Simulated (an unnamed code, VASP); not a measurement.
# Cross-check of Nb2CS4 between VASP and the unnamed code

Wanted: the spread between two codes on one cell, functional and k mesh. The structure shown is the end of the VASP relaxation below.

Program: the unnamed code. Level of theory: plane waves, with VASP 6.6.1 beside it; single point at PBE. Results are calculated unless marked as measured.

**1. Starting point**

The cell holds 7 atoms: 4 S, 2 Nb and 1 C. Cell: a = 3.274 Å, b = 3.274 Å, c = 26.714 Å, α = 90.0°, β = 90.0°, γ = 120.0°. It derives from Nb2CS2. The (0 0 1) slab of Nb2CS2, cut from the database cell (so at first; earlier steps may have moved the atoms). Vacuum lies along c.

Structure file:

```
S Nb C
1.0
     3.27400    0.00000    0.00000
    -1.63700    2.83536    0.00000
     0.00000    0.00000   26.71390
S Nb C
4 2 1
Direct
  0.66667 0.33333 0.28075
  0.00000 0.00000 0.40150
  0.33333 0.66667 0.61483
  0.66667 0.33333 0.70189
  0.33333 0.66667 0.46123
  0.00000 0.00000 0.55252
  0.66667 0.33333 0.50740
```

**2. VASP: relaxation, PBE**

This run makes the geometry at which the two programs are then compared.

Lines of VASP's logs that name or quote its potential files are left out.

The input, INCAR:

```
SYSTEM = Nb2CS4
PREC = Normal
ENCUT = 400
EDIFF = 1E-05
NELM = 120
ISMEAR = 0
SIGMA = 0.05
LREAL = .FALSE.
ALGO = Fast
GGA = PE
NBANDS = 32
LORBIT = 11
LWAVE = .FALSE.
LCHARG = .FALSE.
KPAR = 2
IBRION = 1
NSW = 40
ISIF = 2
EDIFFG = -0.03
POTIM = 0.3
MAXMIX = 40
IDIPOL = 3
LDIPOL = .TRUE.
DIPOL = 0.5 0.5 0.5
```

The input, POSCAR:

```
Nb2CS4
1.0
    3.2739968944      0.0000000000      0.0000000000
   -1.6369984472      2.8353644825      0.0000000000
    0.0000000000      0.0000000000     26.7138954000
S Nb C
4 2 1
Selective dynamics
Direct
    0.6666666700      0.3333333300      0.2807527700  F F F
    0.0000000000      0.0000000000      0.4014976200  F F F
    0.3333333300      0.6666666700      0.6148461586  T T T
    0.6666666700      0.3333333300      0.7018813499  T T T
    0.3333333300      0.6666666700      0.4612345500  F F F
    0.0000000000      0.0000000000      0.5525873208  T T T
    0.6666666700      0.3333333300      0.5074253616  T T T
```

The input, KPOINTS:

```
Automatic mesh
0
Gamma
6 6 1
0 0 0
```

Potentials, in the order of the species: S, Nb_pv and C (PBE family, release 64).

Command:

```sh
mpirun -np 2 vasp_std
```

Numbers of over 12 decimals in the logs are rounded to 6 here.

Output:

```text
[banner, memory and clock lines left out]
running    2 mpi-ranks, on    1 nodes
 distrk:  each k-point on    1 cores,    2 groups
 distr:  one band on    1 cores,    1 groups

 POSCAR found type information on POSCAR S NbC
 POSCAR found :  3 types and       7 ions
 LDA part: xc-table for (Slater+PW92), standard interpolation
 POSCAR, INCAR and KPOINTS ok, starting setup
 FFT: planning ... GRIDC
 FFT: planning ... GRID_SOFT
 FFT: planning ... GRID
 WAVECAR not read
 entering main loop
       N       E                     dE             d eps       ncg     rms          rms(c)
DAV:   1     0.423639072413E+03    0.42364E+03   -0.20070E+04   520   0.109E+03
DAV:   2    -0.501442888095E+01   -0.42865E+03   -0.41604E+03   664   0.457E+02
DAV:   3    -0.497100099599E+02   -0.44696E+02   -0.43735E+02   688   0.115E+02
DAV:   4    -0.513771333700E+02   -0.16671E+01   -0.16399E+01   728   0.219E+01
DAV:   5    -0.514317596775E+02   -0.54626E-01   -0.54448E-01   672   0.446E+00    0.388E+01
RMM:   6    -0.553991307743E+02   -0.39674E+01   -0.29119E+01   610   0.292E+01    0.162E+01
RMM:   7    -0.196676202796E+03   -0.14128E+03   -0.13734E+02   688   0.505E+01    0.296E+01
RMM:   8    -0.938005110611E+02    0.10288E+03   -0.24303E+01   621   0.333E+01    0.165E+01
RMM:   9    -0.700848829353E+02    0.23716E+02   -0.66649E+00   573   0.132E+01    0.102E+01
RMM:  10    -0.591572495333E+02    0.10928E+02   -0.84430E+00   579   0.875E+00    0.106E+01
RMM:  11    -0.465437934688E+02    0.12613E+02   -0.60079E+00   609   0.728E+00    0.544E+00
RMM:  12    -0.464416540295E+02    0.10214E+00   -0.87585E-01   637   0.383E+00    0.517E+00
RMM:  13    -0.460606481083E+02    0.38101E+00   -0.51935E-01   636   0.199E+00    0.377E+00
RMM:  14    -0.472970431801E+02   -0.12364E+01   -0.44201E-01   605   0.330E+00    0.561E+00
[...]
RMM:  41    -0.458672709054E+02    0.99944E-03   -0.60929E-04   594   0.994E-02    0.208E-01
RMM:  42    -0.458665570836E+02    0.71382E-03   -0.53683E-04   571   0.936E-02    0.155E-01
RMM:  43    -0.458662742611E+02    0.28282E-03   -0.17984E-04   457   0.616E-02    0.144E-01
RMM:  44    -0.458661978899E+02    0.76371E-04   -0.48429E-05   380   0.410E-02    0.135E-01
RMM:  45    -0.458661374673E+02    0.60423E-04   -0.22747E-05   320   0.267E-02    0.118E-01
RMM:  46    -0.458660119716E+02    0.12550E-03   -0.62489E-05   380   0.388E-02    0.109E-01
RMM:  47    -0.458658271595E+02    0.18481E-03   -0.11642E-04   364   0.546E-02    0.642E-02
RMM:  48    -0.458658334162E+02   -0.62567E-05   -0.26271E-05   319   0.325E-02
   1 F= -.45865833E+02 E0= -.45864077E+02  d E =-.458658E+02
 BRION: g(F)=  0.151E-03 g(S)=  0.000E+00
 bond charge predicted
       N       E                     dE             d eps       ncg     rms          rms(c)
DAV:   1    -0.458657452159E+02    0.81944E-04   -0.13028E-02   568   0.110E+00    0.720E-02
RMM:   2    -0.458658377301E+02   -0.92514E-04   -0.16018E-03   617   0.270E-01    0.605E-02
RMM:   3    -0.458658633279E+02   -0.25598E-04   -0.37860E-04   509   0.126E-01    0.546E-02
RMM:   4    -0.458657743631E+02    0.88965E-04   -0.80727E-05   370   0.827E-02    0.454E-02
RMM:   5    -0.458657510659E+02    0.23297E-04   -0.39715E-05   312   0.428E-02    0.466E-02
RMM:   6    -0.458657647179E+02   -0.13652E-04   -0.23171E-05   298   0.424E-02    0.408E-02
RMM:   7    -0.458657383925E+02    0.26325E-04   -0.17320E-05   288   0.364E-02    0.178E-02
RMM:   8    -0.458657386140E+02   -0.22156E-06   -0.69372E-06   269   0.276E-02
   2 F= -.45865739E+02 E0= -.45864132E+02  d E =0.948022E-04
 BRION: g(F)=  0.441E-04 g(S)=  0.000E+00 retain N=  1 mean eig= 1.36
 eig:   1.365
 reached required accuracy - stopping structural energy minimisation
```

Hardware: 2 MPI ranks of AMD EPYC 7R43 (Zen 3), shared host.

From OUTCAR (step 2):

```text
ion  position               nearest neighbor table
   1  0.667  0.333  0.281-
   2  0.000  0.000  0.401-   5 2.47   5 2.47   5 2.47
   3  0.333  0.667  0.615-   6 2.52   6 2.52   6 2.52
   4  0.667  0.333  0.702-
   5  0.333  0.667  0.461-   7 2.26   7 2.26   7 2.26   2 2.47   2 2.47   2 2.47   6 3.09   6 3.09
                             6 3.09
   6  0.000  0.000  0.553-   7 2.24   7 2.24   7 2.24   3 2.52   3 2.52   3 2.52   5 3.09   5 3.09
                             5 3.09
   7  0.667  0.333  0.507-   6 2.24   6 2.24   6 2.24   5 2.26   5 2.26   5 2.26

  LATTYP: Found a hexagonal cell.
 ALAT       =     3.2739968944
 C/A-ratio  =     8.1594137874

 Subroutine GETGRP returns: Found  6 space group operations
 (whereof  6 operations were pure point group operations)

The static configuration has the point symmetry C_3v.

 Found      7 irreducible k-points:

   k-points           NKPTS =      7   k-points in BZ     NKDIM =      7   number of bands    NBANDS=     32

   dimension x,y,z NGX =    16 NGY =   16 NGZ =  140
   dimension x,y,z NGXF=    32 NGYF=   32 NGZF=  280

   ENCUT  =  400.0 eV  29.40 Ry    5.42 a.u.   5.34  5.34 43.56*2*pi/ulx,y,z

   NELECT =      50.0000    total number of electrons

 k-points in reciprocal lattice and weights: Automatic mesh
   0.00000000  0.00000000  0.00000000       0.028
   0.16666667 -0.00000000  0.00000000       0.167
   0.33333333 -0.00000000  0.00000000       0.167
   0.50000000 -0.00000000  0.00000000       0.083
   0.16666667  0.16666667  0.00000000       0.167
   0.33333333  0.16666667  0.00000000       0.333
   0.33333333  0.33333333  0.00000000       0.056

 dipolmoment           0.000000      0.000000     -0.026316 electrons x Angstroem

 average (electrostatic) potential at core
       1 -92.4403       2 -92.5832       3 -92.8855       4 -92.7466       5 -42.5029
       6 -42.4206       7 -56.1911

 E-fermi :  -1.0689

 k-point     1 :       0.0000    0.0000    0.0000
  band No.  band energies     occupation
    ...
     20      -1.7613      2.00000
     21      -1.7613      2.00000
     22      -1.3959      2.00000
     23      -1.1749      1.99728
     24      -1.1749      1.99726
     25      -0.7093      0.00000
     26       0.0415      0.00000
     27       0.0415      0.00000
     28       0.2702      0.00000
     29       0.2703      0.00000
    ...

 k-point     2 :       0.1667   -0.0000    0.0000
  band No.  band energies     occupation
    ...
     19      -3.0973      2.00000
     20      -2.5350      2.00000
     21      -2.2859      2.00000
     22      -1.8844      2.00000
     23      -1.6527      2.00000
     24      -0.9665      0.00375
     25      -0.8056      0.00000
     26      -0.7003      0.00000
     27      -0.1929      0.00000
     28       0.0536      0.00000
    ...

 k-point     3 :       0.3333   -0.0000    0.0000
  band No.  band energies     occupation
    ...
     21      -2.8372      2.00000
     22      -2.7619      2.00000
     23      -2.5903      2.00000
     24      -1.4763      2.00000
     25      -1.4259      2.00000
     26      -0.7253      0.00000
     27      -0.2902      0.00000
     28       0.1765      0.00000
     29       0.2655      0.00000
     30       0.9344      0.00000
    ...

  Total       -4.6478170     -4.6478170     -0.0119506     -0.0000000      0.0000000      0.0000000
  in kB      -30.0286098    -30.0286098     -0.0772104     -0.0000000      0.0000000      0.0000000
  external PRESSURE =     -20.0448100 kB  Pullay stress =       0.0000000 kB

  energy-cutoff  :      400.00
  volume of cell :      247.98
      direct lattice vectors                 reciprocal lattice vectors
     3.273996894  0.000000000  0.000000000     0.305437064  0.176344171  0.000000000
    -1.636998447  2.835364483  0.000000000     0.000000000  0.352688343  0.000000000
     0.000000000  0.000000000 26.713895400     0.000000000  0.000000000  0.037433702

 POSITION                                       TOTAL-FORCE (eV/Angst)
 -----------------------------------------------------------------------------------
      1.63700      0.94512      7.50000        -0.000000     -0.000000      0.120860
      0.00000      0.00000     10.72557        -0.000000      0.000000     -0.590879
     -0.00000      1.89024     16.42437         0.000000     -0.000000     -0.020864
      1.63700      0.94512     18.75008         0.000000      0.000000     -0.002915
     -0.00000      1.89024     12.32137         0.000000      0.000000      0.539880
      0.00000     -0.00000     14.75986        -0.000000      0.000000     -0.019904
      1.63700      0.94512     13.55464         0.000000      0.000000     -0.026178
 -----------------------------------------------------------------------------------
    total drift:                                0.000011     -0.000011     -0.005318

  FREE ENERGIE OF THE ION-ELECTRON SYSTEM (eV)
  ---------------------------------------------------
  free  energy   TOTEN  =       -45.8657386140 eV

  energy  without entropy=      -45.8625253185  energy(sigma->0) =      -45.86413197

 reached required accuracy - stopping structural energy minimisation

 vacuum level on the upper side and lower side of the slab         5.464         5.980

 total charge
# of ion       s       p       d       tot
------------------------------------------
    1        1.413   2.011   0.000   3.424
    2        1.370   2.338   0.000   3.707
    3        1.378   2.278   0.000   3.656
    4        1.417   2.032   0.000   3.448
    5        0.350   6.454   3.023   9.827
    6        0.341   6.438   3.036   9.815
    7        0.886   1.501   0.000   2.387
--------------------------------------------------
tot          7.155  23.050   6.059  36.264

[... 3 further parts left out ...]
```

CONTCAR:

```
Nb2CS4
   1.00000000000000
     3.2739968944000002    0.0000000000000000    0.0000000000000000
    -1.6369984472000001    2.8353644825000002    0.0000000000000000
     0.0000000000000000    0.0000000000000000   26.7138953999999984
  S               Nb              C
     4     2     1
Selective dynamics
Direct
     0.6666666699999979    0.3333333300000021    0.2807527699999994   F   F   F
     0.0000000000000000    0.0000000000000000    0.4014976200000007   F   F   F
     0.3333333300000021    0.6666666699999979    0.6148251211573367   T   T   T
     0.6666666699999979    0.3333333300000021    0.7018850592034621   T   T   T
     0.3333333300000021    0.6666666699999979    0.4612345500000004   F   F   F
     0.0000000000000000   -0.0000000000000000    0.5525163539684945   T   T   T
     0.6666666699999979    0.3333333300000021    0.5074003561758127   T   T   T
```

(Continued in part 2 of 2.)

[Lines on the potential files, build, host, timing and source positions are cut from VASP's logs without a mark.]

[Logs are printed without paths, hosts, clocks, repeated set-up lines and the standing remarks that a program may print on its own settings, such as how far it seeks lower states.]

[Hosts, paths, dates, database ids (printed as entryN), source tags and the programs' standing remarks are cut or masked in the printed files.]
